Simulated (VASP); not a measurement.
# ScB2 (P6/mmm) in VASP: notebook, part 2 of 2

VASP 6.6.1. The steps go on from the part before.

## Step 5: Single point, PBEsol (10.18 Å³/atom)

This run uses another cell than the first one, of 10.18 Å³/atom.

Contents of INCAR:

```
ALGO = Normal
EDIFF = 1E-6
ENCUT = 520
GGA = PS
ISIF = 2
ISMEAR = -1
LASPH = T
LCHARG = F
LREAL = F
LWAVE = F
NBANDS = 16
NELM = 80
PREC = Accurate
SIGMA = 0.03
```

Contents of KPOINTS:

```
k-points
0
Gamma
  12 12 9
```

Contents of POSCAR:

```
ScB2
1.0
    3.1604651836      0.0000000000      0.0000000000
   -1.5802325919      2.7370431368      0.0000000000
    0.0000000000      0.0000000000      3.5316944381
Sc B
1 2
Direct
    0.0000000000      0.0000000000      0.0000000000
    0.3333333333      0.6666666667      0.5000000000
    0.6666666667      0.3333333333      0.5000000000
```

Potentials or basis: VASP PAW PBE potentials, release 64 (Sc_sv, B).

Started as:

```console
cat potpaw_PBE.64/Sc_sv/POTCAR potpaw_PBE.64/B/POTCAR > POTCAR
mpirun -np 1 vasp_std > vasp.out
```

OUTCAR:

```text
EDIFF = 1E-6
   ENCUT = 520
   GGA = PS
   ISIF = 2
   ISMEAR = -1
   LASPH = T
   LREAL = F
   NELM = 80
   PREC = Accurate

 ion  position               nearest neighbor table
   1  0.000  0.000  0.000-   2 2.54   3 2.54   2 2.54   3 2.54   3 2.54   3 2.54   2 2.54   2 2.54
                             3 2.54   3 2.54   2 2.54   2 2.54
   2  0.333  0.667  0.500-   3 1.82   3 1.82   3 1.82   1 2.54   1 2.54   1 2.54   1 2.54   1 2.54
                             1 2.54
   3  0.667  0.333  0.500-   2 1.82   2 1.82   2 1.82   1 2.54   1 2.54   1 2.54   1 2.54   1 2.54
                             1 2.54

  LATTYP: Found a hexagonal cell.
 ALAT       =     3.1604651836
 C/A-ratio  =     1.1174603208

  Lattice vectors:

 A1 = (   3.1604651836,   0.0000000000,   0.0000000000)
 A2 = (  -1.5802325919,   2.7370431368,   0.0000000000)
 A3 = (   0.0000000000,   0.0000000000,   3.5316944381)

Analysis of symmetry for initial positions (statically):
=====================================================================
 Subroutine PRICEL returns:
 Original cell was already a primitive cell.

[... 171 lines left out ...]
 E-fermi :   5.8098     XC(G=0): -11.9565

 val. band max:        5.7949890157   @ k =   0.2500   0.0000   0.0000
 cond. band min:       5.8288262602   @ k =   0.1667   0.1667   0.4444
 fundamental gap:      0.0338372445
 Fermi energy:         5.8098127126

 k-point     1 :       0.0000    0.0000    0.0000
  band No.  band energies     occupation
      1     -42.2637      2.00000
      2     -21.0844      2.00000
      3     -20.7793      2.00000
      4     -20.7793      2.00000
      5      -5.7224      2.00000
      6       4.2604      2.00000
[... 433 lines left out ...]
      3     -21.0352      2.00000
      4     -20.8612      2.00000
      5      -3.7601      2.00000
      6       0.7965      2.00000
[... 8 lines left out ...]
     15      13.4210      0.00000
     16      15.7012      0.00000

 [... further k-points ...]

------------------------ aborting loop because EDIFF is reached ----------------------------------------

  FORCE on cell =-STRESS in cart. coord.  units (eV):
  Direction    XX          YY          ZZ          XY          YZ          ZX
  --------------------------------------------------------------------------------------
  -------------------------------------------------------------------------------------
  Total       -1.2079071     -1.2079071     -1.1056946      0.0000000      0.0000000      0.0000000
  in kB      -63.3473329    -63.3473329    -57.9869136      0.0000000      0.0000000      0.0000000
  external PRESSURE =     -61.5605265 kB  Pullay stress =       0.0000000 kB

 VOLUME and BASIS-vectors are now :
 -----------------------------------------------------------------------------
  energy-cutoff  :      520.00
  volume of cell :       30.55
      direct lattice vectors                 reciprocal lattice vectors
     3.160465184  0.000000000  0.000000000     0.316409118  0.182678889  0.000000000
    -1.580232592  2.737043137  0.000000000     0.000000000  0.365357778  0.000000000
     0.000000000  0.000000000  3.531694438     0.000000000  0.000000000  0.283150204

 POSITION                                       TOTAL-FORCE (eV/Angst)
 -----------------------------------------------------------------------------------
      0.00000      0.00000      0.00000        -0.000000      0.000000     -0.000000
     -0.00000      1.82470      1.76585        -0.000000      0.000000     -0.000000
      1.58023      0.91235      1.76585         0.000000      0.000000      0.000000
 -----------------------------------------------------------------------------------
    total drift:                               -0.000000      0.000000     -0.000000

  FREE ENERGIE OF THE ION-ELECTRON SYSTEM (eV)
  ---------------------------------------------------
  free  energy   TOTEN  =       -23.3298705960 eV

  energy  without entropy=      -23.3279275782  energy(sigma->0) =      -23.32889909
```

OSZICAR:

```text
N       E                     dE             d eps       ncg     rms          rms(c)
DAV:   1     0.101347278172E+03    0.10135E+03   -0.73295E+03  3096   0.107E+03
DAV:   2    -0.223440743500E+02   -0.12369E+03   -0.11827E+03  3168   0.316E+02
DAV:   3    -0.266974496187E+02   -0.43534E+01   -0.42442E+01  4520   0.624E+01
DAV:   4    -0.267724220081E+02   -0.74972E-01   -0.74927E-01  3528   0.736E+00
DAV:   5    -0.267740483667E+02   -0.16264E-02   -0.16261E-02  4600   0.104E+00    0.118E+01
DAV:   6    -0.234282105455E+02    0.33458E+01   -0.66285E+00  4872   0.295E+01    0.429E+00
DAV:   7    -0.233476583934E+02    0.80552E-01   -0.53555E-01  4648   0.586E+00    0.214E+00
DAV:   8    -0.233499836028E+02   -0.23252E-02   -0.15383E-01  4648   0.555E+00    0.933E-01
DAV:   9    -0.233318147740E+02    0.18169E-01   -0.82088E-02  4656   0.404E+00    0.272E-01
DAV:  10    -0.233299050118E+02    0.19098E-02   -0.62340E-03  4712   0.112E+00    0.717E-02
DAV:  11    -0.233298714117E+02    0.33600E-04   -0.22115E-04  4512   0.199E-01    0.956E-03
DAV:  12    -0.233298705960E+02    0.81567E-06   -0.77355E-06  4736   0.233E-02
   1 F= -.23329871E+02 E0= -.23328899E+02  d E =-.194302E-02
```

stdout:

```text
POSCAR found type information on POSCAR ScB
 POSCAR found :  2 types and       3 ions
 scaLAPACK will be used
 -----------------------------------------------------------------------------
|                                                                             |
|                                                                             |
|     You enforced a specific xc type in the INCAR file but a different       |
|     I HOPE YOU KNOW WHAT YOU ARE DOING!                                     |
|                                                                             |
 -----------------------------------------------------------------------------

 LDA part: xc-table for (Slater+PW92), standard interpolation
 POSCAR, INCAR and KPOINTS ok, starting setup
 FFT: planning ... GRIDC
 FFT: planning ... GRID_SOFT
 FFT: planning ... GRID
 WAVECAR not read
 entering main loop
```

Run time: 71 s. Hardware: 1 thread of Intel Xeon 8259CL, shared host; peak memory 0.18 GiB.

Results:

| Item | Value |
| --- | --- |
| Free energy | -23.3299 eV |
| Pressure | -6.2 GPa |
| Band gap on the k mesh | zero (an odd number of electrons rules out a gap without spin polarisation) |

Caveat: the cell stands under tension; the PAW data sets were made with another functional, which shifts forces and pressure a little.

## Step 6: Single point, PBEsol (10.49 Å³/atom)

This run uses another cell than the first one, of 10.49 Å³/atom.

Contents of INCAR:

```
PREC     = Accurate       # precision mode
ENCUT    = 520            # plane-wave cutoff, eV
EDIFF    = 1E-7           # SCF threshold, eV
ISMEAR   = -1             # smearing method
SIGMA    = 0.03           # smearing width, eV
LREAL    = F              # projectors in reciprocal space
LASPH    = T              # aspherical terms in the spheres
NELM     = 100            # most SCF steps
ALGO     = Normal         # electronic algorithm
ISIF     = 2              # what is computed and relaxed
LWAVE    = F              # write WAVECAR
LCHARG   = T              # write CHGCAR
GGA      = PS             # functional
LELF     = T              # ELF
LVHAR    = T            
NBANDS   = 16             # bands
```

Contents of KPOINTS:

```
Automatic mesh
0
Gamma
  12 12 9
```

Contents of POSCAR:

```
ScB2
1.0
    3.1914521124      0.0000000000      0.0000000000
   -1.5957260562      2.7638786043      0.0000000000
    0.0000000000      0.0000000000      3.5663211014
Sc B
1 2
Direct
    0.0000000000      0.0000000000      0.0000000000
    0.3333333333      0.6666666667      0.5000000000
    0.6666666667      0.3333333333      0.5000000000
```

Potentials or basis: VASP PAW PBE potentials, release 64 (Sc_sv, B).

Started as:

```console
cat potpaw_PBE.64/Sc_sv/POTCAR potpaw_PBE.64/B/POTCAR > POTCAR
mpirun -np 1 vasp_std > vasp.out
```

OUTCAR:

```text
PREC = Accurate
   ENCUT = 520
   EDIFF = 1E-7
   ISMEAR = -1
   LREAL = F
   LASPH = T
   NELM = 100
   ISIF = 2
   GGA = PS

 ion  position               nearest neighbor table
   1  0.000  0.000  0.000-   2 2.56   3 2.56   2 2.56   3 2.56   3 2.56   3 2.56   2 2.56   2 2.56
                             3 2.56   3 2.56   2 2.56   2 2.56
   2  0.333  0.667  0.500-   3 1.84   3 1.84   3 1.84   1 2.56   1 2.56   1 2.56   1 2.56   1 2.56
                             1 2.56
   3  0.667  0.333  0.500-   2 1.84   2 1.84   2 1.84   1 2.56   1 2.56   1 2.56   1 2.56   1 2.56
                             1 2.56
[... 655 lines left out ...]
  Direction    XX          YY          ZZ          XY          YZ          ZX
  --------------------------------------------------------------------------------------
  -------------------------------------------------------------------------------------
  Total       -2.2741641     -2.2741641     -1.9758762      0.0000000      0.0000000      0.0000000
  in kB     -115.8256236   -115.8256236   -100.6334978      0.0000000      0.0000000      0.0000000
  external PRESSURE =    -110.7615817 kB  Pullay stress =       0.0000000 kB

 VOLUME and BASIS-vectors are now :
 -----------------------------------------------------------------------------
  energy-cutoff  :      520.00
  volume of cell :       31.46
      direct lattice vectors                 reciprocal lattice vectors
     3.191452112  0.000000000  0.000000000     0.313336990  0.180905196  0.000000000
    -1.595726056  2.763878604  0.000000000     0.000000000  0.361810392  0.000000000
     0.000000000  0.000000000  3.566321101     0.000000000  0.000000000  0.280400999

 POSITION                                       TOTAL-FORCE (eV/Angst)
 -----------------------------------------------------------------------------------
      0.00000      0.00000      0.00000         0.000000      0.000000     -0.000000
     -0.00000      1.84259      1.78316         0.000000      0.000000     -0.000000
      1.59573      0.92129      1.78316        -0.000000      0.000000      0.000000
 -----------------------------------------------------------------------------------
    total drift:                               -0.000000      0.000000     -0.000000

  FREE ENERGIE OF THE ION-ELECTRON SYSTEM (eV)
  ---------------------------------------------------
  free  energy   TOTEN  =       -23.2813117793 eV

  energy  without entropy=      -23.2793133355  energy(sigma->0) =      -23.28031256
```

Wall time 80 s (1 thread of Intel Xeon 8259CL, shared host); peak memory 0.18 GiB.

What came out:

* Free energy: -23.2813 eV
* Pressure: -11.1 GPa
* Band gap on the k mesh: zero (an odd number of electrons rules out a gap without spin polarisation)

Levels at points of the mesh, in eV from the Fermi level:
| k point | band 5 | band 6 | band 7 | band 8 | band 9 | band 10 | band 11 | band 12 | band 13 | band 14 |
| --- | --- | --- | --- | --- | --- | --- | --- | --- | --- | --- |
| (0.00, 0.00, 0.00) | -11.42 | -1.57 | -0.87 | -0.87 | -0.44 | 3.90 | 3.90 | 4.65 | 4.65 | 6.33 |
| (0.50, 0.00, 0.00) | -7.62 | -7.42 | -1.87 | -1.83 | -0.42 | 3.27 | 3.52 | 4.81 | 5.01 | 7.08 |

Caveat: the cell stands under tension; the PAW data sets were made with another functional, which shifts forces and pressure a little.

## Step 7: Overview

| cell | gap on the mesh (eV) | pressure (GPa) |
| --- | --- | --- |
| a = 3.086, b = 3.086, c = 3.448 Å, angles 90.0, 90.0, 120.0°, 3 atoms | none | 8.5 |
| a = 3.129, b = 3.129, c = 3.496 Å, angles 90.0, 90.0, 120.0°, 3 atoms | none | -0.5 |
| a = 3.150, b = 3.150, c = 3.520 Å, angles 90.0, 90.0, 120.0°, 3 atoms | none | -4.4 |
| a = 3.160, b = 3.160, c = 3.532 Å, angles 90.0, 90.0, 120.0°, 3 atoms | none | -6.2 |
| a = 3.191, b = 3.191, c = 3.566 Å, angles 90.0, 90.0, 120.0°, 3 atoms | none | -11.1 |

Alike in all rows: task single point; level PBEsol; potentials or basis VASP PAW PBE potentials, release 64 (Sc_sv, B); no spin polarisation; k mesh 12 × 12 × 9; cutoff (eV) 520; smearing fermi-dirac 0.03 eV.

Caveats: the PAW data sets were made with another functional, which shifts forces and pressure a little; the cell stands under tension (at least some runs); the cell stands under pressure (at least some runs).

Absolute energies hang on the potentials; compare differences alone.

The gap in the log of VASP goes by the Fermi energy; the results here count the filled bands.